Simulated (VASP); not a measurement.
Set up this calculation in VASP 6.6.1, as the native input.

```
Task                   : electric field gradients
Functional             : PBEsol
Potentials or basis    : VASP PAW PBE potentials, release 64 (Zn, Pt)
Cutoff                 : 520 eV
k mesh                 : 11 × 11 × 9
Occupations            : fermi-dirac, width 0.05 eV
Spin                   : no spin polarisation
Dipole correction      : no
Further INCAR settings : ALGO = Normal; EDIFF = 1e-08; NBANDS = 18
```

The structure of ZnPt lies in POSCAR:

```
ZnPt
1.0
    2.8447779443      0.0000000000      0.0000000000
    0.0000000000      2.8447779443      0.0000000000
    0.0000000000      0.0000000000      3.4864422432
Zn Pt
1 1
Direct
    0.5000000000      0.5000000000      0.5000000000
    0.0000000000      0.0000000000      0.0000000000
```

The input as run:

INCAR

```
SYSTEM = ZnPt
  PREC = Accurate
  ENCUT = 520
  EDIFF = 1E-8
  ISMEAR = -1
  SIGMA = 0.05
  LREAL = .False.
  LASPH = .True.
  NELM = 80
  ALGO = Normal
  ISIF = 2
  LWAVE = .False.
  LCHARG = .False.
  GGA = PS
  LEFG = .True.
  NBANDS = 18
```

KPOINTS

```
Automatic mesh
0
Gamma
  11 11 9
  0 0 0
```

Potentials or basis: VASP PAW PBE potentials, release 64 (Zn, Pt).

The run is started by

```sh
$ cat potpaw_PBE.64/Zn/POTCAR potpaw_PBE.64/Pt/POTCAR > POTCAR
$ mpirun -np 1 vasp_std > vasp.out
```

It gave:

- Pressure: -1.8 GPa
- Band gap on the k mesh: zero (bands 11 and 12 overlap by 4.30 eV)
- Largest electric field gradient by atom: Zn -20.3; Pt +192.6 V/Å²

Caveat: without QUAD_EFG the Cq values of the log hold for a quadrupole moment of 1 mb, not for the nuclei; the PAW data sets were made with another functional, which shifts forces and pressure a little; spin-orbit coupling is left out, which moves the levels of the heavy elements.

It took 42 s on 1 thread of Intel(R) Xeon(R) Platinum 8175M CPU @ 2.50GHz (Skylake/Cascade Lake), with other jobs on the host, peak memory 0.18 GiB.
